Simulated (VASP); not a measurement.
# Mo3Pt (Pm-3m) in VASP: further runs

Aim: see how the results for Mo3Pt move with the level of theory and the settings. Levels: BLYP+D3(BJ), PBEsol+D3(BJ). Tasks: single point, relaxation of cell and atoms.

Everything below comes from runs of VASP 6.6.1. Logs are shortened: lines on timing, memory, paths and dates and some standing lists are left out, and cuts for length are marked.

**1. The cell of the first run**

The structure is cubic, space group Pm-3m (No. 221). Conventional cell: a = 3.929 Å, b = 3.929 Å, c = 3.929 Å, α = 90.00°, β = 90.00°, γ = 90.00°. Within 3.7 Å of Mo (site symmetry 4/mmm) lie 8 Mo at 2.78 Å and 4 Pt at 2.78 Å. Within 3.7 Å of Pt (site symmetry m-3m) lie 12 Mo at 2.78 Å.

**2. Single point, BLYP+D3(BJ)**

Contents of INCAR:

```
SYSTEM = Mo3Pt
PREC     = Accurate       ! precision mode
ENCUT    = 520            ! plane-wave cutoff, eV
EDIFF    = 1E-6           ! SCF threshold, eV
ISMEAR   = 0              ! smearing method
SIGMA    = 0.1            ! smearing width, eV
LREAL    = .FALSE.        ! projectors in reciprocal space
LASPH    = .TRUE.         ! aspherical terms in the spheres
NELM     = 100            ! most SCF steps
ALGO     = Normal         ! electronic algorithm
ISIF     = 2              ! what is computed and relaxed
LWAVE    = .FALSE.        ! write WAVECAR
LCHARG   = .FALSE.        ! write CHGCAR
GGA      = B5             ! functional
ALDAX    = 1.0          
AGGAX    = 1.0          
AGGAC    = 1.0          
ALDAC    = 0.0          
IVDW     = 12             ! dispersion correction
VDW_S6   = 1.0          
VDW_S8   = 2.6996       
VDW_A1   = 0.4298       
VDW_A2   = 4.2359       
NBANDS   = 34             ! bands
```

Contents of KPOINTS:

```
Automatic mesh
0
G
  7 7 7
  0 0 0
```

Contents of POSCAR:

```
Mo3Pt
1.0
    3.9288391896      0.0000000000      0.0000000000
    0.0000000000      3.9288391896      0.0000000000
    0.0000000000      0.0000000000      3.9288391896
Mo Pt
3 1
Direct
    0.0000000000      0.5000000000      0.5000000000
    0.5000000000      0.0000000000      0.5000000000
    0.5000000000      0.5000000000      0.0000000000
    0.0000000000      0.0000000000      0.0000000000
```

Potentials or basis: VASP PAW PBE potentials, release 64 (Mo_sv, Pt).

On the command line:

```console
$ cat potpaw_PBE.64/Mo_sv/POTCAR potpaw_PBE.64/Pt/POTCAR > POTCAR
$ mpirun -np 1 vasp_std > vasp.out
```

OUTCAR:

```text
SYSTEM = Mo3Pt
   PREC = Accurate
   ENCUT = 520
   EDIFF = 1E-6
   ISMEAR = 0
   LREAL = .FALSE.
   LASPH = .TRUE.
   NELM = 100
   ISIF = 2
   GGA = B5
   IVDW = 12
 IVDW          = 12

 ion  position               nearest neighbor table
   1  0.000  0.500  0.500-   2 2.78   3 2.78   4 2.78   3 2.78   4 2.78   2 2.78   4 2.78   4 2.78
                             2 2.78   3 2.78   3 2.78   2 2.78
   2  0.500  0.000  0.500-   1 2.78   3 2.78   4 2.78   3 2.78   4 2.78   1 2.78   3 2.78   3 2.78
                             1 2.78   4 2.78   4 2.78   1 2.78
   3  0.500  0.500  0.000-   1 2.78   2 2.78   4 2.78   1 2.78   2 2.78   2 2.78   4 2.78   2 2.78
                             1 2.78   4 2.78   1 2.78   4 2.78
   4  0.000  0.000  0.000-   1 2.78   2 2.78   3 2.78   1 2.78   2 2.78   1 2.78   3 2.78   1 2.78
                             2 2.78   3 2.78   2 2.78   3 2.78

  LATTYP: Found a simple cubic cell.
 ALAT       =     3.9288391896

  Lattice vectors:

 A1 = (   3.9288391896,   0.0000000000,   0.0000000000)
 A2 = (   0.0000000000,   3.9288391896,   0.0000000000)
 A3 = (   0.0000000000,   0.0000000000,   3.9288391896)

Analysis of symmetry for initial positions (statically):
=====================================================================
 Subroutine PRICEL returns:
 Original cell was already a primitive cell.

 Routine SETGRP: Setting up the symmetry group for a
 simple cubic supercell.

 Subroutine GETGRP returns: Found 48 space group operations
 (whereof 48 operations were pure point group operations)
 out of a pool of 48 trial point group operations.

The static configuration has the point symmetry O_h .

Analysis of symmetry for dynamics (positions and initial velocities):
=====================================================================
 Subroutine PRICEL returns:
 Original cell was already a primitive cell.

 Routine SETGRP: Setting up the symmetry group for a
 simple cubic supercell.

 Subroutine GETGRP returns: Found 48 space group operations
 (whereof 48 operations were pure point group operations)
 out of a pool of 48 trial point group operations.

The dynamic configuration has the point symmetry O_h .

 Subroutine INISYM returns: Found 48 space group operations
 (whereof 48 operations are pure point group operations),
 and found     1 'primitive' translations

----------------------------------------------------------------------------------------

                                     Primitive cell

  volume of cell :      60.6447

  direct lattice vectors                    reciprocal lattice vectors
     3.928839190  0.000000000  0.000000000     0.254528107  0.000000000  0.000000000
     0.000000000  3.928839190  0.000000000     0.000000000  0.254528107  0.000000000
     0.000000000  0.000000000  3.928839190     0.000000000  0.000000000  0.254528107

  length of vectors
     3.928839190  3.928839190  3.928839190     0.254528107  0.254528107  0.254528107

  position of ions in fractional coordinates (direct lattice)
     0.000000000  0.500000000  0.500000000
     0.500000000  0.000000000  0.500000000
     0.500000000  0.500000000  0.000000000
     0.000000000  0.000000000  0.000000000

  ion indices of the primitive-cell ions
   primitive index   ion index
                 1           1
                 2           2
                 3           3
                 4           4

----------------------------------------------------------------------------------------

 KPOINTS: Automatic mesh

Automatic generation of k-mesh.
 Grid dimensions read from file:
 generate k-points for:    7    7    7

 Generating k-lattice:

  Cartesian coordinates                     Fractional coordinates (reciprocal lattice)
     0.036361158  0.000000000  0.000000000     0.142857143  0.000000000  0.000000000
     0.000000000  0.036361158  0.000000000     0.000000000  0.142857143  0.000000000
     0.000000000  0.000000000  0.036361158     0.000000000  0.000000000  0.142857143

  Length of vectors
     0.036361158  0.036361158  0.036361158

  Shift w.r.t. Gamma in fractional coordinates (k-lattice)
     0.000000000  0.000000000  0.000000000

 Subroutine IBZKPT returns following result:
 ===========================================

 Found     20 irreducible k-points:

 Following reciprocal coordinates:
            Coordinates               Weight
  0.000000  0.000000  0.000000      1.000000
  0.142857  0.000000  0.000000      6.000000
  0.285714  0.000000  0.000000      6.000000
  0.428571  0.000000  0.000000      6.000000
  0.142857  0.142857  0.000000     12.000000
  0.285714  0.142857  0.000000     24.000000
[... 12 lines left out ...]
  0.428571  0.428571  0.285714     24.000000
  0.428571  0.428571  0.428571      8.000000
   k-points           NKPTS =     20   k-points in BZ     NKDIM =     20   number of bands    NBANDS=     34
   number of dos      NEDOS =    301   number of ions     NIONS =      4
   total plane-waves  NPLWV =  27000
   dimension x,y,z NGX =    30 NGY =   30 NGZ =   30
   dimension x,y,z NGXF=    60 NGYF=   60 NGZF=   60
   ions per type =               3   1
   NGX,Y,Z   is equivalent  to a cutoff of  12.69, 12.69, 12.69 a.u.
   NGXF,Y,Z  is equivalent  to a cutoff of  25.39, 25.39, 25.39 a.u.
 SYSTEM =  Mo3Pt
   PREC   = accura    normal or accurate (medium, high low for compatibility)
   ISTART =      0    job   : 0-new  1-cont  2-samecut
   ICHARG =      2    charge: 1-file 2-atom 10-const
   ISPIN  =      1    spin polarized calculation?
   LNONCOLLINEAR =      F non collinear calculations
   LSORBIT =      F    spin-orbit coupling
   LASPH  =      T    aspherical Exc in radial PAW
   ENCUT  =  520.0 eV  38.22 Ry    6.18 a.u.   7.31  7.31  7.31*2*pi/ulx,y,z
   NELM   =    100;   NELMIN=  2; NELMDL= -5     # of ELM steps
   EDIFF  = 0.1E-05   stopping-criterion for ELM
   LREAL  =      F    real-space projection
   EDIFFG = 0.1E-04   stopping-criterion for IOM
   NSW    =      0    number of steps for IOM
   IBRION =     -1    ionic relax: 0-MD 1-quasi-New 2-CG
   NFREE  =      0    steps in history (QN), initial steepest desc. (CG)
   ISIF   =      2    stress and relaxation
   ISYM   =      2    0-nonsym 1-usesym 2-fastsym
   POTIM  = 0.5000    time-step for ionic-motion
   TEBEG  =    0.0;   TEEND  =   0.0 temperature during run
   PSTRESS=    0.0 pullay stress
   NELECT =      52.0000    total number of electrons
   NUPDOWN=      -1.0000    fix difference up-down
   EMIN   =  10.00;   EMAX   =-10.00  energy-range for DOS
   EFERMI =   0.00;   METHOD = LEGACY
   ISMEAR =     0;   SIGMA  =   0.10  broadening in eV -4-tet -1-fermi 0-gaus
   EFERMI_NEDOS =   21; number of points for ismear=-14 and -15
   IALGO  =     38    algorithm
   IMIX   =      4    mixing-type and parameters
     AMIX     =   0.40;   BMIX     =  1.00
     AMIX_MAG =   1.60;   BMIX_MAG =  1.00
  volume/ion in A,a.u.               =      15.16       102.31
  Fermi-wavevector in a.u.,A,eV,Ry     =   1.555291  2.939074 32.911547  2.418930
  Thomas-Fermi vector in A             =   2.659254
   LORBIT       =      0    0 simple, 1 ext, 2 COOP (PROOUT), +10 PAW based schemes
   GGA     = B5    functional components
   LHFCALC =     F    Hartree Fock is set to
   AEXX    =    0.0000 exact exchange contribution
   IVDW    =    12    specifies the selected vdW correction
   LEPSILON=     F    determine dielectric tensor
   LRPA    =     F    only Hartree local field effects (RPA)
 non-spin polarized calculation
 Gauss-broadening in eV      SIGMA  =   0.10
  energy-cutoff  :      520.00
  volume of cell :       60.64
 maximum number of plane-waves:      1647
 NGX is ok and might be reduce to    30
   NGX = 15   NGY = 15   NGZ = 15

 number of electron      52.0000004 magnetization

 Free energy of the ion-electron system (eV)
  ---------------------------------------------------
  ext. energy  EPLUGINS =         0.00000000
  ---------------------------------------------------
  free energy    TOTEN  =       -33.55452432 eV

  energy without entropy =      -33.52792285  energy(sigma->0) =      -33.54122359

 E-fermi :  12.9704     XC(G=0): -12.8726

 val. band max:       12.9663127320   @ k =   0.2857   0.0000   0.0000
 cond. band min:      12.9790820894   @ k =   0.4286   0.2857   0.2857
 fundamental gap:      0.0127693574
 Fermi energy:        12.9703551200

 k-point     1 :       0.0000    0.0000    0.0000
  band No.  band energies     occupation
      1     -47.6905      2.00000
      2     -47.4086      2.00000
      3     -47.4086      2.00000
      4     -22.2914      2.00000
      5     -22.2914      2.00000
      6     -22.2914      2.00000
[... 26 lines left out ...]
     33      16.9896      0.00000
     34      17.6964      0.00000

 k-point     2 :       0.1429    0.0000    0.0000
  band No.  band energies     occupation
      1     -47.6781      2.00000
      2     -47.4210      2.00000
      3     -47.4085      2.00000
      4     -22.2640      2.00000
      5     -22.2640      2.00000
      6     -22.2489      2.00000
[... 26 lines left out ...]
     33      16.6512      0.00000
     34      17.6977      0.00000

 k-point     3 :       0.2857    0.0000    0.0000
  band No.  band energies     occupation
      1     -47.6446      2.00000
      2     -47.4545      2.00000
      3     -47.4081      2.00000
      4     -22.1928      2.00000
      5     -22.1928      2.00000
      6     -22.1274      2.00000
[... 26 lines left out ...]
     33      16.1231      0.00000
     34      17.7006      0.00000

 k-point     4 :       0.4286    0.0000    0.0000
  band No.  band energies     occupation
      1     -47.6046      2.00000
      2     -47.4945      2.00000
      3     -47.4077      2.00000
      4     -22.1187      2.00000
      5     -22.1187      2.00000
      6     -21.9545      2.00000
[... 26 lines left out ...]
     33      15.9070      0.00000
     34      17.7030      0.00000

 k-point     5 :       0.1429    0.1429    0.0000
  band No.  band energies     occupation
      1     -47.6663      2.00000
      2     -47.4262      2.00000
      3     -47.4149      2.00000
      4     -22.2832      2.00000
      5     -22.2360      2.00000
      6     -22.1677      2.00000
[... 473 lines left out ...]
 k-point    18 :       0.4286    0.2857    0.2857
  band No.  band energies     occupation
      1     -47.5457      2.00000
      2     -47.4937      2.00000
      3     -47.4648      2.00000
      4     -22.4055      2.00000
      5     -22.1441      2.00000
      6     -22.1145      2.00000
[... 26 lines left out ...]
     33      16.6575      0.00000
     34      16.8581      0.00000

 k-point    19 :       0.4286    0.4286    0.2857
  band No.  band energies     occupation
      1     -47.5221      2.00000
      2     -47.4964      2.00000
      3     -47.4849      2.00000
      4     -22.4668      2.00000
      5     -22.2181      2.00000
      6     -22.1277      2.00000
[... 26 lines left out ...]
     33      16.5582      0.00000
     34      17.1051      0.00000

 k-point    20 :       0.4286    0.4286    0.4286
  band No.  band energies     occupation
      1     -47.5102      2.00000
      2     -47.4962      2.00000
      3     -47.4962      2.00000
      4     -22.5650      2.00000
      5     -22.2164      2.00000
      6     -22.2096      2.00000
[... 26 lines left out ...]
     33      16.6575      0.00000
     34      17.0687      0.00000

------------------------ aborting loop because EDIFF is reached ----------------------------------------

 Edisp (eV)   -7.02414

 E8    (eV) :    -5.3316

  FORCE on cell =-STRESS in cart. coord.  units (eV):
  Direction    XX          YY          ZZ          XY          YZ          ZX
  --------------------------------------------------------------------------------------
  -------------------------------------------------------------------------------------
  Total       0.45721     0.45721     0.45721    -0.00000     0.00000     0.00000
  in kB      12.07915    12.07915    12.07915    -0.00000     0.00000     0.00000
  external pressure =       12.08 kB  Pullay stress =        0.00 kB

 VOLUME and BASIS-vectors are now :
 -----------------------------------------------------------------------------
  energy-cutoff  :      520.00
  volume of cell :       60.64
      direct lattice vectors                 reciprocal lattice vectors
     3.928839190  0.000000000  0.000000000     0.254528107  0.000000000  0.000000000
     0.000000000  3.928839190  0.000000000     0.000000000  0.254528107  0.000000000
     0.000000000  0.000000000  3.928839190     0.000000000  0.000000000  0.254528107

 POSITION                                       TOTAL-FORCE (eV/Angst)
 -----------------------------------------------------------------------------------
      0.00000      1.96442      1.96442         0.000000      0.000000      0.000000
      1.96442      0.00000      1.96442         0.000000      0.000000      0.000000
      1.96442      1.96442      0.00000         0.000000      0.000000      0.000000
      0.00000      0.00000      0.00000         0.000000      0.000000      0.000000
 -----------------------------------------------------------------------------------
    total drift:                                0.000000      0.000000     -0.000000

  FREE ENERGIE OF THE ION-ELECTRON SYSTEM (eV)
  ---------------------------------------------------
  free  energy   TOTEN  =       -40.5786648953 eV

  energy  without entropy=      -40.5520634187  energy(sigma->0) =      -40.56536416
```

Wall time 39 s (1 thread of AMD EPYC 9R45 (Zen 5), shared host); peak memory 0.17 GiB.

Results:

```
Free energy                : -40.5787 eV
Pressure                   : 1.2 GPa
Band gap on the k mesh     : zero (bands 26 and 27 overlap by 3.62 eV)
Dispersion energy per atom : -1.756 eV
```

Levels at points of the mesh, in eV from the Fermi level:
| k point | band 21 | band 22 | band 23 | band 24 | band 25 | band 26 | band 27 | band 28 | band 29 | band 30 |
| --- | --- | --- | --- | --- | --- | --- | --- | --- | --- | --- |
| (0.00, 0.00, 0.00) | -1.91 | -1.91 | 0.28 | 0.28 | 2.88 | 2.88 | 2.88 | 3.17 | 3.17 | 3.67 |

Caveat: the PAW data sets were made with another functional, which shifts forces and pressure a little; spin-orbit coupling is left out, which moves the levels of the heavy elements.

**3. Relaxation of cell and atoms, PBEsol+D3(BJ)**

This run uses another cell than the first one, of 15.69 Å³/atom.

Contents of INCAR:

```
SYSTEM = Mo3Pt
ALGO = Normal
EDIFF = 1E-7
EDIFFG = -0.02
ENCUT = 600
GGA = PS
IBRION = 2
ISIF = 3
ISMEAR = 0
IVDW = 12
LASPH = .TRUE.
LCHARG = .FALSE.
LREAL = .FALSE.
LWAVE = .FALSE.
NELM = 100
NSW = 80
PREC = Accurate
SIGMA = 0.1
```

Contents of KPOINTS:

```
k-points
0
G
  7 7 7
  0 0 0
```

Contents of POSCAR:

```
Mo3Pt
1.0
    3.9739840000      0.0000000000      0.0000000000
    0.0000000000      3.9739840000      0.0000000000
    0.0000000000      0.0000000000      3.9739840000
Mo Pt
3 1
Direct
    0.0000000000      0.5000000000      0.5000000000
    0.5000000000      0.0000000000      0.5000000000
    0.5000000000      0.5000000000      0.0000000000
    0.0000000000      0.0000000000      0.0000000000
```

Potentials or basis: VASP PAW PBE potentials, release 64 (Mo_sv, Pt).

On the command line:

```console
$ cat potpaw_PBE.64/Mo_sv/POTCAR potpaw_PBE.64/Pt/POTCAR > POTCAR
$ mpirun -np 1 vasp_std > vasp.out
```

Run time: 83 s. Hardware: 1 thread of AMD EPYC 9R45 (Zen 5), shared host; peak memory 0.19 GiB.

Results (log left out):

- Free energy: -45.6811 eV
- Relaxed volume: 14.72 Å³/atom
- Relaxed cell: a = 3.891 Å, b = 3.891 Å, c = 3.891 Å, α = 90.00°, β = 90.00°, γ = 90.00°
- Space group after relaxing (to 0.1 Å): Pm-3m (No. 221)
- Pressure after relaxing: 0.1 GPa
- Band gap on the k mesh: zero (bands 26 and 27 overlap by 3.90 eV)
- Dispersion energy per atom: -0.753 eV

Final structure:
```yaml
crystal:
  lattice:
    - [3.89067, 0.00000, 0.00000]
    - [0.00000, 3.89067, 0.00000]
    - [0.00000, 0.00000, 3.89067]
  atoms:
    - { symbol: Mo, position: [0.00000, 0.50000, 0.50000] }
    - { symbol: Mo, position: [0.50000, 0.00000, 0.50000] }
    - { symbol: Mo, position: [0.50000, 0.50000, 0.00000] }
    - { symbol: Pt, position: [0.00000, 0.00000, 0.00000] }
```

Levels at points of the mesh, in eV from the Fermi level:
| k point | band 24 | band 25 | band 26 | band 27 | band 28 | band 29 |
| --- | --- | --- | --- | --- | --- | --- |
| (0.00, 0.00, 0.00) | 0.35 | 3.09 | 3.09 | 3.09 | 3.39 | 3.39 |

Caveat: the PAW data sets were made with another functional, which shifts forces and pressure a little; spin-orbit coupling is left out, which moves the levels of the heavy elements.
